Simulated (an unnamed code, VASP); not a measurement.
# Cross-check of ZrSe2 between VASP and the unnamed code

Aim: how closely do two programs agree when they are given the same cell, functional and k mesh? The cell is taken from a series of runs on this material, whose earlier steps may have relaxed, scaled, displaced or heated it; both programs get it as it stands.

Calculated with the unnamed code; plane waves, with VASP 6.6.1 beside it; PBEsol.

## (1) The starting structure

The structure is trigonal, space group P-3m1 (No. 164). Conventional cell: a = 3.811 Å, b = 3.811 Å, c = 6.400 Å, α = 90.00°, β = 90.00°, γ = 120.00°. Nearest to Zr lie 6 Se at 2.70 Å. Nearest to Se lie 3 Zr at 2.70 Å. Farther neighbours and most contacts between anions are not listed.

Coordinates:

```cif
data_structure
_symmetry_space_group_name_H-M 'P-3m1'
_symmetry_Int_Tables_number 164
_cell_length_a 3.8112
_cell_length_b 3.8112
_cell_length_c 6.3999
_cell_angle_alpha 90.000
_cell_angle_beta 90.000
_cell_angle_gamma 120.000
_cell_volume 80.50
loop_
_atom_site_label
_atom_site_type_symbol
_atom_site_symmetry_multiplicity
_atom_site_Wyckoff_symbol
_atom_site_fract_x
_atom_site_fract_y
_atom_site_fract_z
_atom_site_occupancy
Zr1 Zr 1 a 0.00000 0.00000 0.00000 1
Se1 Se 2 d 0.66667 0.33333 0.75588 1
```

## (2) VASP: single point, PBEsol

A single point takes one fixed geometry, so differences don't come from the geometry; what else differs is listed under the comparison.

Lines of VASP's logs that name or quote its potential files are left out.

Input file INCAR:

```
SYSTEM = ZrSe2
PREC = Accurate
ENCUT = 400
EDIFF = 1E-06
NELM = 120
ISMEAR = 0
SIGMA = 0.01
LREAL = .FALSE.
ALGO = Normal
GGA = PS
NBANDS = 18
LASPH = .TRUE.
LORBIT = 11
LWAVE = .FALSE.
LCHARG = .FALSE.
ISIF = 2
GGA_COMPAT = .FALSE.
EFERMI = MIDGAP
```

Input file POSCAR:

```
ZrSe2
1.0
    3.8111525102      0.0000000000      0.0000000000
   -1.9055762551      3.3005548915      0.0000000000
    0.0000000000      0.0000000000      6.3999068900
Zr Se
1 2
Direct
    0.0000000000      0.0000000000      0.0000000000
    0.6666666667      0.3333333333      0.7558824100
    0.3333333333      0.6666666667      0.2441175900
```

Input file KPOINTS:

```
Automatic mesh
0
Gamma
7 7 4
0 0 0
```

Potentials, in the order of the species: Zr_sv and Se (PBE family, release 64).

Command:

```sh
> mpirun -np 1 vasp_std
```

Numbers of over 12 decimals in the logs are rounded to 6 here.

Log:

```text
[banner, memory and clock lines left out]
running    1 mpi-ranks, on    1 nodes
 distrk:  each k-point on    1 cores,    1 groups
 distr:  one band on    1 cores,    1 groups

 POSCAR found type information on POSCAR ZrSe
 POSCAR found :  2 types and       3 ions
|                                                                             |
|               ----> ADVICE to this user running VASP <----                  |
|                                                                             |
|     You enforced a specific xc type in the INCAR file but a different       |
|     [... a line on the potential file left out ...]
|     I HOPE YOU KNOW WHAT YOU ARE DOING!                                     |
|                                                                             |

 LDA part: xc-table for (Slater+PW92), standard interpolation
 POSCAR, INCAR and KPOINTS ok, starting setup
 FFT: planning ... GRIDC
 FFT: planning ... GRID_SOFT
 FFT: planning ... GRID
 WAVECAR not read
 entering main loop
       N       E                     dE             d eps       ncg     rms          rms(c)
DAV:   1     0.149999104250E+03    0.15000E+03   -0.10086E+04  1008   0.990E+02
DAV:   2    -0.135724582820E+02   -0.16357E+03   -0.16065E+03  1296   0.253E+02
DAV:   3    -0.223016704396E+02   -0.87292E+01   -0.86942E+01  1678   0.548E+01
DAV:   4    -0.224654658255E+02   -0.16380E+00   -0.16364E+00  1430   0.643E+00
DAV:   5    -0.224692039940E+02   -0.37382E-02   -0.37374E-02  1506   0.742E-01    0.132E+01
DAV:   6    -0.208496608699E+02    0.16195E+01   -0.54648E+00  1148   0.128E+01    0.528E+00
DAV:   7    -0.207787436719E+02    0.70917E-01   -0.45597E-01  1280   0.365E+00    0.255E+00
DAV:   8    -0.207692466145E+02    0.94971E-02   -0.87895E-02  1296   0.171E+00    0.441E-01
DAV:   9    -0.207694987025E+02   -0.25209E-03   -0.87963E-03  1176   0.651E-01    0.235E-01
DAV:  10    -0.207696429341E+02   -0.14423E-03   -0.92116E-04  1452   0.228E-01    0.826E-02
DAV:  11    -0.207696288011E+02    0.14133E-04   -0.40924E-05  1282   0.409E-02    0.242E-02
DAV:  12    -0.207696371796E+02   -0.83785E-05   -0.28157E-05  1130   0.286E-02    0.893E-03
DAV:  13    -0.207696378524E+02   -0.67286E-06   -0.65266E-07   864   0.441E-03
   1 F= -.20769638E+02 E0= -.20769638E+02  d E =0.000000E+00
```

From OUTCAR (step 2):

```text
ion  position               nearest neighbor table
   1  0.000  0.000  0.000-   2 2.70   3 2.70   3 2.70   2 2.70   2 2.70   3 2.70
   2  0.667  0.333  0.756-   1 2.70   1 2.70   1 2.70
   3  0.333  0.667  0.244-   1 2.70   1 2.70   1 2.70

  LATTYP: Found a hexagonal cell.
 ALAT       =     3.8111525102
 C/A-ratio  =     1.6792576190

 Subroutine GETGRP returns: Found 12 space group operations
 (whereof 12 operations were pure point group operations)

The static configuration has the point symmetry D_3d.

 Found     28 irreducible k-points:

   k-points           NKPTS =     28   k-points in BZ     NKDIM =     28   number of bands    NBANDS=     18

   dimension x,y,z NGX =    28 NGY =   28 NGZ =   42
   dimension x,y,z NGXF=    56 NGYF=   56 NGZF=   84

   ENCUT  =  400.0 eV  29.40 Ry    5.42 a.u.   6.22  6.22 10.44*2*pi/ulx,y,z

   NELECT =      24.0000    total number of electrons

 k-points in reciprocal lattice and weights: Automatic mesh
   0.00000000  0.00000000  0.00000000       0.005
   0.14285714 -0.00000000  0.00000000       0.031
   0.28571429  0.00000000  0.00000000       0.031
   0.42857143 -0.00000000  0.00000000       0.031
   0.14285714  0.14285714  0.00000000       0.031
   0.28571429  0.14285714  0.00000000       0.061
   0.42857143  0.14285714  0.00000000       0.031
   0.28571429  0.28571429  0.00000000       0.031
   0.00000000  0.00000000  0.25000000       0.010
[...]
0.42857143  0.14285714  0.50000000       0.031
   0.28571429  0.28571429  0.50000000       0.031

 average (electrostatic) potential at core
       1 -80.4406       2 -53.6802       3 -53.6802

 E-fermi :   3.9127

 k-point     1 :       0.0000    0.0000    0.0000
  band No.  band energies     occupation
    ...
      8       1.0954      2.00000
      9       1.0954      2.00000
     10       3.5782      2.00000
     11       3.6978      2.00000
     12       3.6978      2.00000
     13       4.7634      0.00000
     14       4.7634      0.00000
     15       5.2507      0.00000
     16       8.0722      0.00000
     17       8.0722      0.00000
    ...

 k-point     2 :       0.1429   -0.0000    0.0000
  band No.  band energies     occupation
    ...
      8       0.8137      2.00000
      9       1.1934      2.00000
     10       2.3533      2.00000
     11       3.1193      2.00000
     12       3.5783      2.00000
     13       4.7884      0.00000
     14       5.3688      0.00000
     15       5.5723      0.00000
     16       7.5448      0.00000
     17       8.0182      0.00000
    ...

 k-point     3 :       0.2857    0.0000    0.0000
  band No.  band energies     occupation
    ...
      8       0.5104      2.00000
      9       0.7585      2.00000
     10       1.3278      2.00000
     11       2.5751      2.00000
     12       2.8623      2.00000
     13       4.4916      0.00000
     14       5.9263      0.00000
     15       6.1254      0.00000
     16       8.0058      0.00000
     17       8.2475      0.00000
    ...

  Total       -1.3835151     -1.3835151     -0.6371927      0.0000000      0.0000000      0.0000000
  in kB      -27.5345219    -27.5345219    -12.6813185      0.0000000      0.0000000      0.0000000
  external PRESSURE =     -22.5834541 kB  Pullay stress =       0.0000000 kB

  energy-cutoff  :      400.00
  volume of cell :       80.50
      direct lattice vectors                 reciprocal lattice vectors
     3.811152510  0.000000000  0.000000000     0.262387820  0.151489679  0.000000000
    -1.905576255  3.300554892  0.000000000     0.000000000  0.302979357  0.000000000
     0.000000000  0.000000000  6.399906890     0.000000000  0.000000000  0.156252273

 POSITION                                       TOTAL-FORCE (eV/Angst)
 -----------------------------------------------------------------------------------
      0.00000      0.00000      0.00000        -0.000000      0.000000      0.000000
      1.90558      1.10018      4.83758        -0.000000     -0.000000      0.080540
     -0.00000      2.20037      1.56233         0.000000      0.000000     -0.080540
 -----------------------------------------------------------------------------------
    total drift:                               -0.000000      0.000000      0.000000

  FREE ENERGIE OF THE ION-ELECTRON SYSTEM (eV)
  ---------------------------------------------------
  free  energy   TOTEN  =       -20.7696378524 eV

  energy  without entropy=      -20.7696378524  energy(sigma->0) =      -20.76963785

 total charge
# of ion       s       p       d       tot
------------------------------------------
    1        2.169   6.003   1.453   9.625
    2        1.463   2.386   0.027   3.875
    3        1.463   2.386   0.027   3.875
--------------------------------------------------
tot          5.095  10.775   1.506  17.375

[... 3 further parts left out ...]
```

The gap is read on the k-mesh alone, so it is an upper bound where the band edges lie off the mesh.

## (3) the unnamed code: single point, PBEsol

The unnamed code runs on its PAW soft_1 files.

The same cell, functional and mesh now go to the unnamed code, which takes its cutoff from its data sets.

Input file input.yaml:

```yaml
crystal:
  lattice:
    - [3.8111525102, 0.0, 0.0]
    - [-1.9055762551, 3.3005548915, 0.0]
    - [0.0, 0.0, 6.39990689]
  atoms:
    - { symbol: Zr, position: [0.0, 0.0, 0.0] }
    - { symbol: Se, position: [0.66666667, 0.33333333, 0.75588241] }
    - { symbol: Se, position: [0.33333333, 0.66666667, 0.24411759] }
kpoints:
  mp_grid: { grid: [7, 7, 4] }
scf:
  occupations: { method: fixed }
hamiltonian:
  xc: pbesol
  pseudopotentials: { kind: paw, paw: { folder: soft_1 }, xc_functional: pbe }
output:
  optics:
    e_range: [0, 14]
    de: 0.025
    sigma: 0.1
    nscf_kmesh: { grid: [8, 8, 4] }
    kdotp_interpolation: "off"
    bands: { spectra_wanted_up_to: 14 }
```

Command:

```sh
> dft run input.yaml --threads 4 --pin off --max-ram 8192MiB --backend cpu --events-out ev --progress --plain --runs-dir out
```

Log:

```text
Engine: dft, x86_64-unknown-linux-gnu
Pseudopotentials: kind: paw
Pseudopotential: Zr, paw, valence charge 12, recommended cutoff 420 eV (normal), soft_1/Zr.paw
Pseudopotential: Se, paw, valence charge 16, recommended cutoff 420 eV (normal), soft_1/Se.paw
Functional definition: PBEsol
  exchange = pbesol_x
  correlation = pbesol_c
Crystal: 3 atoms, lattice volume = 80.504 Å³
Basis set: ecut = 420 eV, 1581 PW (Γ)
Bands: 27, of which v1, the nominal top of the filled ones, is band 22 counted from 1 (21 counted from 0)
Symmetry: 12 space group operations
Space group: P-3m1 (ITA 164), of the structure as read, at distance tolerance 4.3e-5 Å
k-points: 28 of 196
Non-local potential: Zr, projectors of the file, l = 0: 3, l = 1: 2, l = 2: 2, l = 3: 1
Non-local potential: Se, projectors of the file, l = 0: 2, l = 1: 2, l = 2: 3, l = 3: 1
PAW form: soft (Blöchl's): semilocal exchange-correlation on the pseudo side does not see the compensation charge
PAW frozen core: Zr, regenerated for the run's functional, and the local potential with it (the file was generated under x = pbe(κ = 0.804, μ = 0.219515), c = pbe(β = 0.066725))
PAW frozen core: Se, regenerated for the run's functional, and the local potential with it (the file was generated under x = pbe(κ = 0.804, μ = 0.219515), c = pbe(β = 0.066725))
PAW one-centre angular grid: Zr, 590 points (default); XC on 64 Gauss nodes
PAW one-centre angular grid: Se, 590 points (default); XC on 64 Gauss nodes
Initial density: superposition of atomic densities (chi_scale 0.1, normalization cell, long waves kept (reshape's long-wave potential 0.09 eV rms))
Initial wavefunctions: pseudopotential atomic-orbital guess
Functional: x = pbesol(κ = 0.804, μ = 0.123457), c = pbesol(β = 0.046)
SCF iter   1: F=—  HF=-14984.013246 eV  |F-HF|=—  |Δ(HF+E_count)|=         —  Δρ=7.90e-2  dr2=2.01e1  ethr=3.10e-3  ⟨swp⟩=4.5  Hψ=2773  notcnv=0  defer=61
preconditioner: auto → Resta (q_TF=auto, 2.467 Å⁻¹)  ε∞=6.9  [insulator: Δε(μ)=0.007 eV  Ē_g=6.831 eV  n_scr=22 (ndim 8)  ℏωp=16.6 eV  f_vac=0.053  ε∞_Penn≈6.9]
SCF iter   2: F=—  HF=-14981.408648 eV  |F-HF|=—  |Δ(HF+E_count)|=    2.60e0  Δρ=2.92e-2  dr2=9.13e-1  ethr=3.10e-3  ⟨swp⟩=4.0  Hψ=1943  notcnv=0  defer=77
SCF iter   3: F=—  HF=-14981.165104 eV  |F-HF|=—  |Δ(HF+E_count)|=   2.44e-1  Δρ=1.63e-2  dr2=3.23e-1  ethr=2.08e-3  ⟨swp⟩=3.0  Hψ=1490  notcnv=0  defer=76
SCF iter   4: F=—  HF=-14981.084521 eV  |F-HF|=—  |Δ(HF+E_count)|=   8.06e-2  Δρ=3.33e-3  dr2=3.33e-2  ethr=7.33e-4  ⟨swp⟩=2.0  Hψ=985  notcnv=0  defer=74
SCF iter   5: F=—  HF=-14981.076204 eV  |F-HF|=—  |Δ(HF+E_count)|=   8.32e-3  Δρ=2.02e-3  dr2=8.76e-3  ethr=7.57e-5  ⟨swp⟩=2.0  Hψ=1372  notcnv=0  defer=84
SCF iter   6: F=—  HF=-14981.076700 eV  |F-HF|=—  |Δ(HF+E_count)|=   4.96e-4  Δρ=6.91e-4  dr2=6.51e-4  ethr=1.99e-5  ⟨swp⟩=2.0  Hψ=953  notcnv=0  defer=84
SCF iter   7: F=—  HF=-14981.077003 eV  |F-HF|=—  |Δ(HF+E_count)|=   3.03e-4  Δρ=1.20e-4  dr2=2.60e-5  ethr=1.48e-6  ⟨swp⟩=2.0  Hψ=1008  notcnv=0  defer=84
SCF iter   8: F=—  HF=-14981.077036 eV  |F-HF|=—  |Δ(HF+E_count)|=   3.22e-5  Δρ=4.64e-5  dr2=2.20e-6  ethr=5.90e-8  ⟨swp⟩=2.0  Hψ=1270  notcnv=0  defer=31
SCF iter   9: F=—  HF=-14981.077039 eV  |F-HF|=—  |Δ(HF+E_count)|=   3.35e-6  Δρ=1.66e-5  dr2=2.95e-7  ethr=5.00e-9  ⟨swp⟩=2.0  Hψ=1040  notcnv=0  defer=30
SCF iter  10: F=—  HF=-14981.077039 eV  |F-HF|=—  |Δ(HF+E_count)|=   1.44e-7  Δρ=5.45e-6  dr2=4.65e-8  ethr=6.71e-10  ⟨swp⟩=2.0  Hψ=893  notcnv=0  defer=30
SCF iter  11: F=—  HF=-14981.077039 eV  |F-HF|=—  |Δ(HF+E_count)|=   1.91e-8  Δρ=1.20e-6  dr2=9.17e-10  ethr=1.06e-10  ⟨swp⟩=2.0  Hψ=907  notcnv=0  defer=30
SCF iter  12: F=—  HF=-14981.077039 eV  |F-HF|=—  |Δ(HF+E_count)|=  4.77e-10  Δρ=1.78e-7  dr2=3.45e-11  ethr=2.08e-12  ⟨swp⟩=2.0  Hψ=1148  notcnv=0  defer=30
SCF iter  13: F=-14981.077039 eV  HF=-14981.077039 eV  |F-HF|=3.64e-12  |Δ(HF+E_count)|=  2.18e-11  Δρ=6.65e-8  dr2=2.67e-12  ethr=1.00e-12  ⟨swp⟩=9.8  Hψ=2979  notcnv=0
SCF 1 converged in 13 iterations: F = -14981.077039 eV  dr2 = 2.67e-12
  greatest PAW one-centre occupation: 1.000 electrons in one spin orbital (limit 2), on the Se atom at site 2 (counted from 0), in its partial waves of l = 2
NSCF: frozen V_eff on 35 k-points
NSCF: frozen V_eff on 1 k-points
[...]
SCF converged after 13 iterations
Free energy (F): -14981.077039 eV
Harris-Foulkes:  -14981.077039 eV  (|F-HF|=3.64e-12)
Internal energy: -14981.077039 eV  (E = F + TS)
E sigma→0 (E₀):  -14981.077039 eV
Fermi energy:    7.719363 eV
--- Per-component energies (eV) ---
  E_band       = -938.641511
  E_kinetic    = 535.866144
  E_local      = -6530.573002  (includes V_loc(G=0)·N_el)
  E_nonlocal   = -631.178750
  E_hartree    = 3261.729367
  E_xc         = -322.617241
  E_vxc        = -362.727225  (∫ρ·V_xc dr)
  E_paw        = -7082.007597  (= ΣΔE_a)
  E_vpaw       = -473.486685  (= ΣTr[D̂ρ^β])
  E_aug_tail   = -0.000781  (compensation charges beyond the density's cutoff)
  E_ewald      = -4214.477804
  E_core_change = 2.182625  (= ΣΔE_core)
  E_smearing   = -0.000000  (= −TS)
  E_closure    = 0.000000  (closes the sum)
  Σ components = -14981.077039   (vs F -14981.077039, Δ=0.00e0)
--- Band table (eV; the first three rows and the last of 28) ---
  k-point 0: bands = [... 18 lower, 5.1221, 7.5994, 7.7194, 7.7194, 8.7888, 8.7888, 9.2735, 12.0903, ... 1 higher]
  k-point 1: bands = [... 18 lower, 5.1381, 6.7063, 7.6602, 7.6602, 8.7794, 8.7794, 9.5309, 12.2316, ... 1 higher]
  k-point 2: bands = [... 18 lower, 5.1545, 5.8151, 7.6024, 7.6024, 8.7698, 8.7698, 9.6341, 12.3798, ... 1 higher]
  k-point 27: bands = [... 18 lower, 4.8128, 5.3532, 5.7712, 5.9686, 9.3771, 9.7309, 10.2546, 12.0420, ... 1 higher]
```

It took 4.5 s on 4 threads of AMD EPYC 9R14 (Zen 4), shared host; peak memory 0.55 GiB.

## (4) Differences

Known differences besides the potentials themselves: fixed occupations in the unnamed code, narrow Gaussian smearing in VASP; the data sets hold 44 valence electrons in the unnamed code (on its PAW soft_1 files) and 24 in VASP; the cutoff is 420 eV in the unnamed code and 400 eV in VASP; the unnamed code makes its cores anew for this functional, VASP keeps those of its PBE data sets. Total energies have different zeros and are not compared.

Both answers:

```csv
quantity,unnamed code,VASP,difference
gap on the k mesh (eV),0.432,0.430,+0.003
```

A gap on the mesh is an upper bound, since the band edges may lie between its points.

## (5) What came out

| Quantity | Value |
| --- | --- |
| difference in gap on the k mesh (single point, PBEsol) | 0.0026 eV |

In words: The difference in gap on the k mesh is 0.0026 eV (single point, PBEsol), within the 0.08 eV picked in this series as the mark of a large difference. The data sets hold unlike numbers of valence electrons (44 in the unnamed code and 24 in VASP), so part of the differences may come from the potentials. Such differences can come from data sets, numerical settings and the points named under the comparisons, not from the functional's error against experiment.

[Lines on the potential files, build, host, timing and source positions are cut from VASP's logs without a mark.]

[Logs are printed without paths, hosts, clocks, repeated set-up lines and the standing remarks that a program may print on its own settings, such as how far it seeks lower states.]

[Hosts, paths, dates, database ids (printed as entryN), source tags and the programs' standing remarks are cut or masked in the printed files.]

[VASP runs that did not converge can be left out without a line of their own.]
